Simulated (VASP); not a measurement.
# TeAs (I4mm) in VASP: notebook

Runs on TeAs. Level: PBEsol+D3(BJ). Tasks: single point.

Program: VASP 6.6.1. These are calculated values, not measurements. Logs are shortened: lines on timing, memory, paths and dates and some standing lists are left out, and cuts for length are marked.

### Step 1. The cell of the first run

Symmetry: I4mm, No. 107, tetragonal system. The conventional cell has a = 4.197 Å, b = 4.197 Å, c = 5.935 Å, α = 90.00°, β = 90.00°, γ = 90.00°. Within 3.8 Å of Te (site symmetry 4mm) lie 6 As at 2.89 to 3.04 Å. As (site symmetry 4mm) has 6 Te at 2.89 to 3.04 Å within 3.8 Å.

### Step 2. Single point, PBEsol+D3(BJ) (all Te atoms moved +0.075 Å, as atom 1 along Cartesian [0 0 1])

Input file INCAR:

```
PREC = Accurate
ENCUT = 520
EDIFF = 1E-7
ISMEAR = 0
SIGMA = 0.15
LREAL = F
LASPH = T
NELM = 60
ALGO = Normal
ISIF = 2
LWAVE = F
LCHARG = T
GGA = PS
IVDW = 12
LELF = T
LVHAR = T
NBANDS = 12
```

Input file KPOINTS:

```
Automatic mesh
0
Gamma
  14 14 14
```

Input file POSCAR:

```
TeAs
1.0
    0.0000000000      2.9676670000      2.9676670000
    2.9676670000      0.0000000000      2.9676670000
    2.9676670000      2.9676670000      0.0000000000
Te As
1 1
Direct
    0.5126361886      0.5126361886      0.4873638114
    0.0000000000      0.0000000000      0.0000000000
```

Potentials or basis: VASP PAW PBE potentials, release 64 (Te, As).

Started as:

```sh
$ cat potpaw_PBE.64/Te/POTCAR potpaw_PBE.64/As/POTCAR > POTCAR
$ mpirun -np 1 vasp_std > vasp.out
```

OUTCAR:

```text
PREC = Accurate
   ENCUT = 520
   EDIFF = 1E-7
   ISMEAR = 0
   LREAL = F
   LASPH = T
   NELM = 60
   ISIF = 2
   GGA = PS
   IVDW = 12
 IVDW          = 12

 ion  position               nearest neighbor table
   1  0.513  0.513  0.487-   2 2.89   2 2.97   2 2.97   2 2.97   2 2.97   2 3.04
   2  0.000  0.000  0.000-   1 2.89   1 2.97   1 2.97   1 2.97   1 2.97   1 3.04

  LATTYP: Found a face centered cubic cell.
 ALAT       =     5.9353340000

  Lattice vectors:

 A1 = (   0.0000000000,   2.9676670000,   2.9676670000)
 A2 = (   2.9676670000,   0.0000000000,   2.9676670000)
 A3 = (   2.9676670000,   2.9676670000,   0.0000000000)

Analysis of symmetry for initial positions (statically):
=====================================================================
 Subroutine PRICEL returns:
 Original cell was already a primitive cell.

 Routine SETGRP: Setting up the symmetry group for a
 face centered cubic supercell.

 Subroutine GETGRP returns: Found  8 space group operations
 (whereof  8 operations were pure point group operations)
 out of a pool of 48 trial point group operations.

The static configuration has the point symmetry C_4v.

Analysis of symmetry for dynamics (positions and initial velocities):
=====================================================================
 Subroutine PRICEL returns:
 Original cell was already a primitive cell.

 Routine SETGRP: Setting up the symmetry group for a
 face centered cubic supercell.

 Subroutine GETGRP returns: Found  8 space group operations
 (whereof  8 operations were pure point group operations)
 out of a pool of 48 trial point group operations.

The dynamic configuration has the point symmetry C_4v.

 Subroutine INISYM returns: Found  8 space group operations
 (whereof  8 operations are pure point group operations),
 and found     1 'primitive' translations

----------------------------------------------------------------------------------------

                                     Primitive cell

  volume of cell :      52.2728

  direct lattice vectors                    reciprocal lattice vectors
     0.000000000  2.967667000  2.967667000    -0.168482515  0.168482515  0.168482515
     2.967667000  0.000000000  2.967667000     0.168482515 -0.168482515  0.168482515
     2.967667000  2.967667000  0.000000000     0.168482515  0.168482515 -0.168482515

  length of vectors
     4.196914920  4.196914920  4.196914920     0.291820276  0.291820276  0.291820276

  position of ions in fractional coordinates (direct lattice)
     0.512636189  0.512636189  0.487363811
     0.000000000  0.000000000  0.000000000

  ion indices of the primitive-cell ions
   primitive index   ion index
                 1           1
                 2           2

----------------------------------------------------------------------------------------

 KPOINTS: Automatic mesh

Automatic generation of k-mesh.
 Grid dimensions read from file:
 generate k-points for:   14   14   14

 Generating k-lattice:

  Cartesian coordinates                     Fractional coordinates (reciprocal lattice)
    -0.012034465  0.012034465  0.012034465     0.071428571  0.000000000  0.000000000
     0.012034465 -0.012034465  0.012034465     0.000000000  0.071428571  0.000000000
     0.012034465  0.012034465 -0.012034465     0.000000000  0.000000000  0.071428571

  Length of vectors
     0.020844305  0.020844305  0.020844305

  Shift w.r.t. Gamma in fractional coordinates (k-lattice)
     0.000000000  0.000000000  0.000000000

 Subroutine IBZKPT returns following result:
 ===========================================

 Found    244 irreducible k-points:

 Following reciprocal coordinates:
            Coordinates               Weight
  0.000000  0.000000  0.000000      1.000000
  0.071429  0.000000  0.000000      8.000000
  0.142857  0.000000  0.000000      8.000000
  0.214286  0.000000  0.000000      8.000000
  0.285714  0.000000  0.000000      8.000000
  0.357143  0.000000  0.000000      8.000000
[... 16 lines left out ...]
 -0.428571  0.071429  0.000000      8.000000
  0.000000 -0.428571  0.071429     16.000000
 [... further k-points ...]
   k-points           NKPTS =    244   k-points in BZ     NKDIM =    244   number of bands    NBANDS=     12
   number of dos      NEDOS =    301   number of ions     NIONS =      2
   total plane-waves  NPLWV =  32768
   dimension x,y,z NGX =    32 NGY =   32 NGZ =   32
   dimension x,y,z NGXF=    64 NGYF=   64 NGZF=   64
   ions per type =               1   1
   NGX,Y,Z   is equivalent  to a cutoff of  12.68, 12.68, 12.68 a.u.
   NGXF,Y,Z  is equivalent  to a cutoff of  25.35, 25.35, 25.35 a.u.
 SYSTEM =  unknown system
   PREC   = accura    normal or accurate (medium, high low for compatibility)
   ISTART =      0    job   : 0-new  1-cont  2-samecut
   ICHARG =      2    charge: 1-file 2-atom 10-const
   ISPIN  =      1    spin polarized calculation?
   LNONCOLLINEAR =      F non collinear calculations
   LSORBIT =      F    spin-orbit coupling
   LASPH  =      T    aspherical Exc in radial PAW
   ENCUT  =  520.0 eV  38.22 Ry    6.18 a.u.   7.80  7.80  7.80*2*pi/ulx,y,z
   NELM   =     60;   NELMIN=  2; NELMDL= -5     # of ELM steps
   EDIFF  = 0.1E-06   stopping-criterion for ELM
   LREAL  =      F    real-space projection
   EDIFFG = 0.1E-05   stopping-criterion for IOM
   NSW    =      0    number of steps for IOM
   IBRION =     -1    ionic relax: 0-MD 1-quasi-New 2-CG
   NFREE  =      0    steps in history (QN), initial steepest desc. (CG)
   ISIF   =      2    stress and relaxation
   ISYM   =      2    0-nonsym 1-usesym 2-fastsym
   POTIM  = 0.5000    time-step for ionic-motion
   TEBEG  =    0.0;   TEEND  =   0.0 temperature during run
   PSTRESS=    0.0 pullay stress
   NELECT =      11.0000    total number of electrons
   NUPDOWN=      -1.0000    fix difference up-down
   EMIN   =  10.00;   EMAX   =-10.00  energy-range for DOS
   EFERMI =   0.00;   METHOD = LEGACY
   ISMEAR =     0;   SIGMA  =   0.15  broadening in eV -4-tet -1-fermi 0-gaus
   EFERMI_NEDOS =   21; number of points for ismear=-14 and -15
   IALGO  =     38    algorithm
   IMIX   =      4    mixing-type and parameters
     AMIX     =   0.40;   BMIX     =  1.00
     AMIX_MAG =   1.60;   BMIX_MAG =  1.00
  volume/ion in A,a.u.               =      26.14       176.38
  Fermi-wavevector in a.u.,A,eV,Ry     =   0.973749  1.840120 12.900881  0.948188
  Thomas-Fermi vector in A             =   2.104154
   LORBIT       =      0    0 simple, 1 ext, 2 COOP (PROOUT), +10 PAW based schemes
   GGA     = PS    functional components
   LHFCALC =     F    Hartree Fock is set to
   AEXX    =    0.0000 exact exchange contribution
   IVDW    =    12    specifies the selected vdW correction
   LEPSILON=     F    determine dielectric tensor
   LRPA    =     F    only Hartree local field effects (RPA)
 non-spin polarized calculation
 Gauss-broadening in eV      SIGMA  =   0.15
  energy-cutoff  :      520.00
  volume of cell :       52.27
 maximum number of plane-waves:      1423
   NGX = 15   NGY = 15   NGZ = 15

 number of electron      11.0000001 magnetization

 Free energy of the ion-electron system (eV)
  ---------------------------------------------------
  ext. energy  EPLUGINS =         0.00000000
  ---------------------------------------------------
  free energy    TOTEN  =        -8.47691183 eV

  energy without entropy =       -8.46633052  energy(sigma->0) =       -8.47162118

 E-fermi :   6.2499     XC(G=0):  -9.9172

 val. band max:        6.2433386621   @ k =  -0.2143   0.0714   0.0000
 cond. band min:       6.2741775594   @ k =   0.3571   0.0000   0.0000
 fundamental gap:      0.0308388973
 Fermi energy:         6.2498854072

 k-point     1 :       0.0000    0.0000    0.0000
  band No.  band energies     occupation
      1      -7.9510      2.00000
      2      -0.7601      2.00000
      3       3.6815      2.00000
      4       3.7183      2.00000
      5       3.7183      2.00000
      6       8.5474      0.00000
      7       8.5474      0.00000
      8       8.6069      0.00000
      9      11.1985      0.00000
     10      11.2269      0.00000
     11      11.2269      0.00000
     12      13.2600      0.00000

 k-point     2 :       0.0714    0.0000    0.0000
  band No.  band energies     occupation
      1      -7.8953      2.00000
      2      -0.9494      2.00000
      3       3.7007      2.00000
      4       3.7295      2.00000
      5       3.7979      2.00000
      6       8.3176      0.00000
      7       8.3410      0.00000
      8       8.3923      0.00000
      9      11.1529      0.00000
     10      11.3170      0.00000
     11      11.3291      0.00000
     12      13.6033      0.00000

 k-point     3 :       0.1429    0.0000    0.0000
  band No.  band energies     occupation
      1      -7.7289      2.00000
      2      -1.4537      2.00000
      3       3.7390      2.00000
      4       3.7671      2.00000
      5       4.0044      2.00000
      6       7.7664      0.00000
      7       7.8015      0.00000
      8       7.9131      0.00000
      9      11.1325      0.00000
     10      11.6445      0.00000
     11      11.6480      0.00000
     12      14.4828      0.00000
[... 286 lines left out ...]
 k-point    23 :      -0.4286    0.0714    0.0000
  band No.  band energies     occupation
      1      -5.8266      2.00000
      2      -4.7000      2.00000
      3       3.3805      2.00000
      4       4.3849      2.00000
      5       4.6577      2.00000
      6       5.3159      2.00000
      7       5.7436      2.00000
      8       6.7914      0.00000
      9      13.6657      0.00000
     10      14.7589      0.00000
     11      15.0158      0.00000
     12      16.3025      0.00000

 k-point    24 :       0.0000   -0.4286    0.0714
  band No.  band energies     occupation
      1      -5.8260      2.00000
      2      -4.7011      2.00000
      3       3.4151      2.00000
      4       4.3456      2.00000
      5       4.6041      2.00000
      6       5.3754      2.00000
      7       5.7606      2.00000
      8       6.7718      0.00000
      9      13.6767      0.00000
     10      14.7636      0.00000
     11      15.0047      0.00000
     12      16.3000      0.00000

 [... further k-points ...]

------------------------ aborting loop because EDIFF is reached ----------------------------------------

 Edisp (eV)   -0.81633

 E8    (eV) :    -0.5414

  FORCE on cell =-STRESS in cart. coord.  units (eV):
  Direction    XX          YY          ZZ          XY          YZ          ZX
  --------------------------------------------------------------------------------------
  -------------------------------------------------------------------------------------
  Total      -1.71387    -1.71387    -1.68836     0.00000    -0.00000    -0.00000
  in kB     -52.53057   -52.53057   -51.74886     0.00000    -0.00000    -0.00000
  external pressure =      -52.27 kB  Pullay stress =        0.00 kB

 VOLUME and BASIS-vectors are now :
 -----------------------------------------------------------------------------
  energy-cutoff  :      520.00
  volume of cell :       52.27
      direct lattice vectors                 reciprocal lattice vectors
     0.000000000  2.967667000  2.967667000    -0.168482515  0.168482515  0.168482515
     2.967667000  0.000000000  2.967667000     0.168482515 -0.168482515  0.168482515
     2.967667000  2.967667000  0.000000000     0.168482515  0.168482515 -0.168482515

 POSITION                                       TOTAL-FORCE (eV/Angst)
 -----------------------------------------------------------------------------------
      2.96767      2.96767      3.04267         0.000000      0.000000     -0.212218
      0.00000      0.00000      0.00000         0.000000      0.000000      0.212218
 -----------------------------------------------------------------------------------
    total drift:                               -0.000000     -0.000000     -0.000025

  FREE ENERGIE OF THE ION-ELECTRON SYSTEM (eV)
  ---------------------------------------------------
  free  energy   TOTEN  =        -9.2932393893 eV

  energy  without entropy=       -9.2826580788  energy(sigma->0) =       -9.28794873
```

It took 53 s on 1 thread of AMD EPYC 9R45 (Zen 5), shared host; peak memory 0.28 GiB.

What came out:

- Free energy: -9.2932 eV
- Pressure: -5.2 GPa
- Largest force: 0.212 eV/Å
- Dispersion energy per atom: -0.408 eV

Forces in eV/Å, atoms in the order of the input:
```
Te   0.000  0.000 -0.212
As   0.000  0.000  0.212
```

Stress tensor (GPa, compression positive):
```
-5.25  0.00  0.00
 0.00 -5.25  0.00
 0.00  0.00 -5.17
```

Caveat: the cell differs from its parent crystal (all Te atoms moved +0.075 Å, as atom 1 along Cartesian [0 0 1]); the PAW data sets were made with another functional, which shifts forces and pressure a little; spin-orbit coupling is left out, which moves the levels of the heavy elements; pairwise dispersion overbinds metals, which lowers pressure and volume.

### Step 3. Single point, PBEsol+D3(BJ) (all Te atoms moved +0.113 Å, as atom 1 along Cartesian [0 0 1])

Input file INCAR:

```
  PREC = Accurate
  ENCUT = 520
  EDIFF = 1E-6
  ISMEAR = 0
  SIGMA = 0.15
  LREAL = F
  LASPH = T
  NELM = 100
  ALGO = Normal
  ISIF = 2
  LWAVE = F
  LCHARG = F
  GGA = PS
  IVDW = 12
  NBANDS = 12
```

Input file KPOINTS:

```
regular mesh
0
Gamma
  14 14 14
```

POSCAR: that of step 2 with these lines changed.

```diff
@@ -8,3 +8,3 @@
 Direct
-    0.5126361886      0.5126361886      0.4873638114
+    0.5189542829      0.5189542829      0.4810457171
     0.0000000000      0.0000000000      0.0000000000
```

Potentials or basis: VASP PAW PBE potentials, release 64 (Te, As).

Started as:

```sh
$ cat potpaw_PBE.64/Te/POTCAR potpaw_PBE.64/As/POTCAR > POTCAR
$ mpirun -np 1 vasp_std > vasp.out
```

Run time: 42 s. Hardware: 1 thread of AMD EPYC 9R45 (Zen 5), shared host; peak memory 0.28 GiB.

It converged, with:

```yaml
Free_energy: -9.2832 eV
Pressure: -5.0 GPa
Largest_force: 0.323 eV/Å
Dispersion_energy_per_atom: -0.408 eV
```

Forces on the atoms (eV/Å):
```
Te   0.000  0.000 -0.323
As   0.000  0.000  0.323
```

Stress tensor (GPa, compression positive):
```
-5.09  0.00  0.00
 0.00 -5.09  0.00
 0.00  0.00 -4.90
```

Levels at points of the mesh, in eV from the Fermi level:
```csv
k point,band 1,band 2,band 3,band 4,band 5,band 6,band 7,band 8,band 9,band 10
"(0.00, 0.00, 0.00)",-14.23,-7.02,-2.62,-2.54,-2.54,2.23,2.23,2.36,4.94,5.00
"(0.50, 0.00, 0.00)",-11.94,-11.22,-1.95,-1.72,-1.37,-1.17,-0.92,-0.51,8.20,8.81
"(0.50, 0.50, 0.00)",-11.93,-9.61,-6.38,-4.41,-4.41,2.11,4.07,4.07,5.73,9.19
"(0.00, 0.50, 0.50)",-11.99,-9.49,-6.45,-4.43,-4.39,1.96,4.10,4.19,5.69,9.17
```

Caveat: the cell differs from its parent crystal (all Te atoms moved +0.113 Å, as atom 1 along Cartesian [0 0 1]); the PAW data sets were made with another functional, which shifts forces and pressure a little; spin-orbit coupling is left out, which moves the levels of the heavy elements; pairwise dispersion overbinds metals, which lowers pressure and volume.

### Step 4. Single point, PBEsol+D3(BJ) (all Te atoms moved +0.037 Å, as atom 1 along Cartesian [0 0 1])

INCAR: that of step 3 with these lines changed.

```diff
@@ -7,3 +7,3 @@
   LASPH = T
-  NELM = 100
+  NELM = 80
   ALGO = Normal
```

Input file KPOINTS:

```
Automatic mesh
0
Gamma
  14 14 14
```

POSCAR: that of step 3 with these lines changed.

```diff
@@ -8,3 +8,3 @@
 Direct
-    0.5189542829      0.5189542829      0.4810457171
+    0.5063180943      0.5063180943      0.4936819057
     0.0000000000      0.0000000000      0.0000000000
```

Started as:

```sh
$ cat potpaw_PBE.64/Te/POTCAR potpaw_PBE.64/As/POTCAR > POTCAR
$ mpirun -np 1 vasp_std > vasp.out
```

It took 44 s on 1 thread of AMD EPYC 9R45 (Zen 5), shared host; peak memory 0.28 GiB.

It converged, with:

```yaml
Free_energy: -9.2992 eV
Pressure: -5.3 GPa
Largest_force: 0.105 eV/Å
Dispersion_energy_per_atom: -0.408 eV
```

Forces in eV/Å, atoms in the order of the input:
```
Te   0.000  0.000 -0.105
As   0.000  0.000  0.105
```

Levels at points of the mesh, in eV from the Fermi level:
```
           k point  band 3  band 4  band 5  band 6  band 7  band 8
(0.00, 0.00, 0.00)   -2.54   -2.53   -2.53    2.34    2.34    2.36
(0.50, 0.00, 0.00)   -1.70   -1.66   -1.29   -1.17   -1.13   -0.53
(0.50, 0.50, 0.00)   -6.41   -4.38   -4.38    2.14    4.09    4.09
(0.00, 0.50, 0.50)   -6.42   -4.39   -4.38    2.12    4.09    4.10
```

Caveat: the cell differs from its parent crystal (all Te atoms moved +0.037 Å, as atom 1 along Cartesian [0 0 1]); the PAW data sets were made with another functional, which shifts forces and pressure a little; spin-orbit coupling is left out, which moves the levels of the heavy elements; pairwise dispersion overbinds metals, which lowers pressure and volume.
